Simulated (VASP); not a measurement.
# AcBr3 (P6_3/m) in VASP: notebook

AcBr3 is run at these levels: PBEsol; tasks: single point.

Program: VASP 6.6.1. These are calculated values, not measurements. Logs are shortened: lines on timing, memory, paths and dates and some standing lists are left out, and cuts for length are marked.

## Step 1: The cell of the first run

Symmetry: P6_3/m, No. 176, hexagonal system. Conventional cell: a = 7.917 Å, b = 7.917 Å, c = 4.629 Å, α = 90.00°, β = 90.00°, γ = 120.00°. Within 4.1 Å of Ac (site symmetry -6) lie 9 Br at 3.15 Å. Br (site symmetry m) has 3 Ac at 3.15 Å and 8 Br at 3.58 to 3.70 Å within 4.1 Å.

## Step 2: Single point, PBEsol

INCAR

```
SYSTEM = AcBr3
ALGO     = Normal         ! electronic algorithm
EDIFF    = 1E-6           ! SCF threshold, eV
ENCUT    = 520            ! plane-wave cutoff, eV
GGA      = PS             ! functional
ISIF     = 2              ! what is computed and relaxed
ISMEAR   = 0              ! smearing method
LASPH    = .True.         ! aspherical terms in the spheres
LCHARG   = .True.         ! write CHGCAR
LELF     = .True.         ! ELF
LREAL    = .False.        ! projectors in reciprocal space
LVHAR    = .True.       
LWAVE    = .False.        ! write WAVECAR
NBANDS   = 42             ! bands
NELM     = 100            ! most SCF steps
PREC     = Accurate       ! precision mode
SIGMA    = 0.01           ! smearing width, eV
```

KPOINTS

```
k-points
0
Gamma
  3 3 6
  0 0 0
```

POSCAR

```
AcBr3
1.0
    7.9172503807      0.0000000000      0.0000000000
   -3.9586251903      6.8565399578      0.0000000000
    0.0000000000      0.0000000000      4.6290807610
Ac Br
2 6
Direct
    0.3333333333      0.6666666667      0.2500000000
    0.6666666667      0.3333333333      0.7500000000
    0.3797870363      0.2942136441      0.2500000000
    0.0855733922      0.3797870363      0.7500000000
    0.7057863559      0.0855733922      0.2500000000
    0.6202129637      0.7057863559      0.7500000000
    0.9144266078      0.6202129637      0.2500000000
    0.2942136441      0.9144266078      0.7500000000
```

Potentials or basis: VASP PAW PBE potentials, release 64 (Ac, Br).

Started as:

```console
$ cat potpaw_PBE.64/Ac/POTCAR potpaw_PBE.64/Br/POTCAR > POTCAR
$ mpirun -np 1 vasp_std > vasp.out
```

OUTCAR:

```text
SYSTEM = AcBr3
   EDIFF = 1E-6
   ENCUT = 520
   GGA = PS
   ISIF = 2
   ISMEAR = 0
   LASPH = .True.
   LREAL = .False.
   NELM = 100
   PREC = Accurate

 ion  position               nearest neighbor table
   1  0.333  0.667  0.250-   8 3.15   8 3.15   4 3.15   4 3.15   6 3.15   6 3.15   7 3.15   5 3.15
                             3 3.15
   2  0.667  0.333  0.750-   5 3.15   5 3.15   7 3.15   7 3.15   3 3.15   3 3.15   4 3.15   8 3.15
                             6 3.15
   3  0.380  0.294  0.250-   2 3.15   2 3.15   1 3.15
   4  0.086  0.380  0.750-   1 3.15   1 3.15   2 3.15
   5  0.706  0.086  0.250-   2 3.15   2 3.15   1 3.15
   6  0.620  0.706  0.750-   1 3.15   1 3.15   2 3.15
   7  0.914  0.620  0.250-   2 3.15   2 3.15   1 3.15
   8  0.294  0.914  0.750-   1 3.15   1 3.15   2 3.15

  LATTYP: Found a hexagonal cell.
 ALAT       =     7.9172503807
 C/A-ratio  =     0.5846828809

  Lattice vectors:

 A1 = (   7.9172503807,   0.0000000000,   0.0000000000)
 A2 = (  -3.9586251903,   6.8565399578,   0.0000000000)
 A3 = (   0.0000000000,   0.0000000000,   4.6290807610)

Analysis of symmetry for initial positions (statically):
=====================================================================
 Subroutine PRICEL returns:
 Original cell was already a primitive cell.

 Routine SETGRP: Setting up the symmetry group for a
 hexagonal supercell.

 Subroutine GETGRP returns: Found 12 space group operations
 (whereof  6 operations were pure point group operations)
 out of a pool of 24 trial point group operations.

The static configuration has the point symmetry S_6 .
 The point group associated with its full space group is C_6h.

Analysis of symmetry for dynamics (positions and initial velocities):
=====================================================================
 Subroutine PRICEL returns:
 Original cell was already a primitive cell.

 Routine SETGRP: Setting up the symmetry group for a
 hexagonal supercell.

 Subroutine GETGRP returns: Found 12 space group operations
 (whereof  6 operations were pure point group operations)
 out of a pool of 24 trial point group operations.

The dynamic configuration has the point symmetry S_6 .
 The point group associated with its full space group is C_6h.

 Subroutine INISYM returns: Found 12 space group operations
 (whereof  6 operations are pure point group operations),
 and found     1 'primitive' translations

----------------------------------------------------------------------------------------

                                     Primitive cell

  volume of cell :     251.2894

  direct lattice vectors                    reciprocal lattice vectors
     7.917250381  0.000000000  0.000000000     0.126306477  0.072923078  0.000000000
    -3.958625190  6.856539958  0.000000000     0.000000000  0.145846157  0.000000000
     0.000000000  0.000000000  4.629080761     0.000000000  0.000000000  0.216025611

  length of vectors
     7.917250381  7.917250381  4.629080761     0.145846157  0.145846157  0.216025611

  position of ions in fractional coordinates (direct lattice)
     0.333333333  0.666666667  0.250000000
     0.666666667  0.333333333  0.750000000
     0.379787036  0.294213644  0.250000000
     0.085573392  0.379787036  0.750000000
     0.705786356  0.085573392  0.250000000
     0.620212964  0.705786356  0.750000000
     0.914426608  0.620212964  0.250000000
     0.294213644  0.914426608  0.750000000

  ion indices of the primitive-cell ions
   primitive index   ion index
                 1           1
                 2           2
                 3           3
                 4           4
                 5           5
                 6           6
                 7           7
                 8           8

----------------------------------------------------------------------------------------

 KPOINTS: k-points

Automatic generation of k-mesh.
 Grid dimensions read from file:
 generate k-points for:    3    3    6

 Generating k-lattice:

  Cartesian coordinates                     Fractional coordinates (reciprocal lattice)
     0.042102159  0.024307693  0.000000000     0.333333333 -0.000000000  0.000000000
     0.000000000  0.048615386  0.000000000     0.000000000  0.333333333  0.000000000
     0.000000000  0.000000000  0.036004269     0.000000000  0.000000000  0.166666667

  Length of vectors
     0.048615386  0.048615386  0.036004269

  Shift w.r.t. Gamma in fractional coordinates (k-lattice)
     0.000000000  0.000000000  0.000000000

 Subroutine IBZKPT returns following result:
 ===========================================

 Found     12 irreducible k-points:

 Following reciprocal coordinates:
            Coordinates               Weight
  0.000000  0.000000  0.000000      1.000000
  0.333333  0.000000  0.000000      6.000000
  0.333333  0.333333  0.000000      2.000000
  0.000000  0.000000  0.166667      2.000000
  0.333333  0.000000  0.166667     12.000000
  0.333333  0.333333  0.166667      4.000000
  0.000000  0.000000  0.333333      2.000000
  0.333333  0.000000  0.333333     12.000000
  0.333333  0.333333  0.333333      4.000000
  0.000000  0.000000  0.500000      1.000000
  0.333333  0.000000  0.500000      6.000000
  0.333333  0.333333  0.500000      2.000000
   k-points           NKPTS =     12   k-points in BZ     NKDIM =     12   number of bands    NBANDS=     42
   number of dos      NEDOS =    301   number of ions     NIONS =      8
   total plane-waves  NPLWV = 129600
   dimension x,y,z NGX =    60 NGY =   60 NGZ =   36
   dimension x,y,z NGXF=   120 NGYF=  120 NGZF=   72
   ions per type =               2   6
   NGX,Y,Z   is equivalent  to a cutoff of  12.60, 12.60, 12.93 a.u.
   NGXF,Y,Z  is equivalent  to a cutoff of  25.20, 25.20, 25.86 a.u.
 SYSTEM =  AcBr3
   PREC   = accura    normal or accurate (medium, high low for compatibility)
   ISTART =      0    job   : 0-new  1-cont  2-samecut
   ICHARG =      2    charge: 1-file 2-atom 10-const
   ISPIN  =      1    spin polarized calculation?
   LNONCOLLINEAR =      F non collinear calculations
   LSORBIT =      F    spin-orbit coupling
   LASPH  =      T    aspherical Exc in radial PAW
   ENCUT  =  520.0 eV  38.22 Ry    6.18 a.u.  14.72 14.72  8.61*2*pi/ulx,y,z
   NELM   =    100;   NELMIN=  2; NELMDL= -5     # of ELM steps
   EDIFF  = 0.1E-05   stopping-criterion for ELM
   LREAL  =      F    real-space projection
   EDIFFG = 0.1E-04   stopping-criterion for IOM
   NSW    =      0    number of steps for IOM
   IBRION =     -1    ionic relax: 0-MD 1-quasi-New 2-CG
   NFREE  =      0    steps in history (QN), initial steepest desc. (CG)
   ISIF   =      2    stress and relaxation
   ISYM   =      2    0-nonsym 1-usesym 2-fastsym
   POTIM  = 0.5000    time-step for ionic-motion
   TEBEG  =    0.0;   TEEND  =   0.0 temperature during run
   PSTRESS=    0.0 pullay stress
   NELECT =      64.0000    total number of electrons
   NUPDOWN=      -1.0000    fix difference up-down
   EMIN   =  10.00;   EMAX   =-10.00  energy-range for DOS
   EFERMI =   0.00;   METHOD = LEGACY
   ISMEAR =     0;   SIGMA  =   0.01  broadening in eV -4-tet -1-fermi 0-gaus
   EFERMI_NEDOS =   21; number of points for ismear=-14 and -15
   IALGO  =     38    algorithm
   IMIX   =      4    mixing-type and parameters
     AMIX     =   0.40;   BMIX     =  1.00
     AMIX_MAG =   1.60;   BMIX_MAG =  1.00
  volume/ion in A,a.u.               =      31.41       211.97
  Fermi-wavevector in a.u.,A,eV,Ry     =   1.037712  1.960991 14.651377  1.076846
  Thomas-Fermi vector in A             =   2.172162
   LORBIT       =      0    0 simple, 1 ext, 2 COOP (PROOUT), +10 PAW based schemes
   GGA     = PS    functional components
   LHFCALC =     F    Hartree Fock is set to
   AEXX    =    0.0000 exact exchange contribution
   IVDW    =     0    specifies the selected vdW correction
   LEPSILON=     F    determine dielectric tensor
   LRPA    =     F    only Hartree local field effects (RPA)
 non-spin polarized calculation
 Gauss-broadening in eV      SIGMA  =   0.01
  energy-cutoff  :      520.00
  volume of cell :      251.29
 maximum number of plane-waves:      6834
 NGX is ok and might be reduce to    60
   NGX = 29   NGY = 29   NGZ = 17

 number of electron      64.0000002 magnetization

 Free energy of the ion-electron system (eV)
  ---------------------------------------------------
  ext. energy  EPLUGINS =         0.00000000
  ---------------------------------------------------
  free energy    TOTEN  =       -36.88953654 eV

  energy without entropy =      -36.88953654  energy(sigma->0) =      -36.88953654

 E-fermi :   1.9239     XC(G=0):  -8.9986

 val. band max:        1.7873905919   @ k =   0.0000   0.0000   0.0000
 cond. band min:       5.6963884917   @ k =   0.0000   0.0000   0.0000
 fundamental gap:      3.9089978998
 Fermi energy:         1.9238648019

 k-point     1 :       0.0000    0.0000    0.0000
  band No.  band energies     occupation
      1     -31.6641      2.00000
      2     -31.6588      2.00000
      3     -12.5514      2.00000
      4     -12.5514      2.00000
      5     -12.1292      2.00000
      6     -12.1292      2.00000
[... 34 lines left out ...]
     41       7.5968      0.00000
     42       7.5999      0.00000

 k-point     2 :       0.3333    0.0000    0.0000
  band No.  band energies     occupation
      1     -31.6630      2.00000
      2     -31.6599      2.00000
      3     -12.6774      2.00000
      4     -12.6590      2.00000
      5     -12.3296      2.00000
      6     -11.8919      2.00000
[... 34 lines left out ...]
     41       7.8924      0.00000
     42       8.0375      0.00000

 k-point     3 :       0.3333    0.3333    0.0000
  band No.  band energies     occupation
      1     -31.6614      2.00000
      2     -31.6614      2.00000
      3     -12.7897      2.00000
      4     -12.5120      2.00000
      5     -12.5120      2.00000
      6     -11.5944      2.00000
[... 357 lines left out ...]
      4     -12.7704      2.00000
      5     -12.0234      2.00000
      6     -12.0234      2.00000
[... 34 lines left out ...]
     41       8.1121      0.00000
     42       8.1646      0.00000

 k-point    12 :       0.3333    0.3333    0.5000
  band No.  band energies     occupation
      1     -31.6554      2.00000
      2     -31.6554      2.00000
      3     -12.7956      2.00000
      4     -12.7956      2.00000
      5     -12.0403      2.00000
      6     -12.0403      2.00000
[... 34 lines left out ...]
     41       8.1627      0.00000
     42       8.2721      0.00000

------------------------ aborting loop because EDIFF is reached ----------------------------------------

  FORCE on cell =-STRESS in cart. coord.  units (eV):
  Direction    XX          YY          ZZ          XY          YZ          ZX
  --------------------------------------------------------------------------------------
  -------------------------------------------------------------------------------------
  Total        1.7750420      1.7750420      1.7944958      0.0000002      0.0000000      0.0000000
  in kB       11.3173581     11.3173581     11.4413926      0.0000011      0.0000000      0.0000000
  external PRESSURE =      11.3587029 kB  Pullay stress =       0.0000000 kB

 VOLUME and BASIS-vectors are now :
 -----------------------------------------------------------------------------
  energy-cutoff  :      520.00
  volume of cell :      251.29
      direct lattice vectors                 reciprocal lattice vectors
     7.917250381  0.000000000  0.000000000     0.126306477  0.072923078  0.000000000
    -3.958625190  6.856539958  0.000000000     0.000000000  0.145846157  0.000000000
     0.000000000  0.000000000  4.629080761     0.000000000  0.000000000  0.216025611

 POSITION                                       TOTAL-FORCE (eV/Angst)
 -----------------------------------------------------------------------------------
     -0.00000      4.57103      1.15727        -0.000000      0.000000     -0.000000
      3.95863      2.28551      3.47181        -0.000000      0.000000     -0.000000
      1.84219      2.01729      1.15727        -0.001649     -0.001584      0.000000
     -0.82593      2.60402      3.47181         0.000547     -0.002220      0.000000
      5.24913      0.58674      1.15727         0.002196     -0.000636     -0.000000
      2.11644      4.83925      3.47181         0.001649      0.001584      0.000000
      4.78455      4.25251      1.15727        -0.000547      0.002220     -0.000000
     -1.29051      6.26980      3.47181        -0.002196      0.000636     -0.000000
 -----------------------------------------------------------------------------------
    total drift:                               -0.000001      0.000000     -0.000000

  FREE ENERGIE OF THE ION-ELECTRON SYSTEM (eV)
  ---------------------------------------------------
  free  energy   TOTEN  =       -36.8895365385 eV

  energy  without entropy=      -36.8895365385  energy(sigma->0) =      -36.88953654
```

Run time: 2.2 min. Hardware: 1 thread of Intel Xeon Platinum 8488C (Sapphire Rapids), shared host; peak memory 0.4 GiB.

Results:

```yaml
Free_energy: -36.8895 eV
Pressure: 1.1 GPa
Band_gap_on_the_k_mesh: 3.91 eV
```

Forces in eV/Å, atoms in the order of the input:
```
Ac   0.000  0.000  0.000
Ac   0.000  0.000  0.000
Br  -0.002 -0.002  0.000
Br   0.001 -0.002  0.000
Br   0.002 -0.001  0.000
Br   0.002  0.002  0.000
Br  -0.001  0.002  0.000
Br  -0.002  0.001  0.000
```

Caveat: the PAW data sets were made with another functional, which shifts forces and pressure a little; spin-orbit coupling is left out, which moves the levels of the heavy elements. A k mesh can miss the band edges.

## Step 3: Single point, PBEsol

This run uses another cell than the first one, of 33.89 Å³/atom.

INCAR

```
PREC = Accurate
ENCUT = 520
EDIFF = 1E-6
ISMEAR = 0
SIGMA = 0.01
LREAL = F
LASPH = T
NELM = 80
ALGO = Normal
ISIF = 2
LWAVE = F
LCHARG = F
GGA = PS
NBANDS = 42
```

KPOINTS

```
regular mesh
0
Gamma
  3 3 6
```

POSCAR

```
AcBr3
1.0
    8.1900989918      0.0000000000      0.0000000000
   -4.0950494959      7.0928337864      0.0000000000
    0.0000000000      0.0000000000      4.6672974001
Ac Br
2 6
Direct
    0.3333333333      0.6666666667      0.2500000000
    0.6666666667      0.3333333333      0.7500000000
    0.3904884638      0.3043910250      0.2500000000
    0.0860974388      0.3904884638      0.7500000000
    0.6956089750      0.0860974388      0.2500000000
    0.6095115362      0.6956089750      0.7500000000
    0.9139025612      0.6095115362      0.2500000000
    0.3043910250      0.9139025612      0.7500000000
```

Potentials or basis: VASP PAW PBE potentials, release 64 (Ac, Br).

Started as:

```console
$ cat potpaw_PBE.64/Ac/POTCAR potpaw_PBE.64/Br/POTCAR > POTCAR
$ mpirun -np 1 vasp_std > vasp.out
```

Wall time 2.6 min (1 thread of Intel Xeon Platinum 8488C (Sapphire Rapids), shared host); peak memory 0.42 GiB.

Results (log left out):

| Quantity | Value |
| --- | --- |
| Free energy | -36.8921 eV |
| Pressure | -0.9 GPa |
| Largest force | 0.003 eV/Å |
| Band gap on the k mesh | 4.02 eV |

Forces on the atoms (eV/Å):
```
Ac   0.000  0.000  0.000
Ac   0.000  0.000  0.000
Br  -0.003 -0.002  0.000
Br   0.000 -0.003  0.000
Br   0.003 -0.001  0.000
Br   0.003  0.002  0.000
Br   0.000  0.003  0.000
Br  -0.003  0.001  0.000
```

Levels at points of the mesh, in eV from the valence-band top:
```csv
k point,band 28,band 29,band 30,band 31,band 32,band 33,band 34,band 35,band 36,band 37
"(0.00, 0.00, 0.00)",-0.85,-0.46,-0.09,0.00,0.00,4.02,4.59,4.59,4.72,5.22
"(0.00, 0.00, 0.50)",-0.92,-0.47,-0.47,-0.47,-0.47,5.46,5.46,5.46,5.46,5.46
```

Caveat: the PAW data sets were made with another functional, which shifts forces and pressure a little; spin-orbit coupling is left out, which moves the levels of the heavy elements.
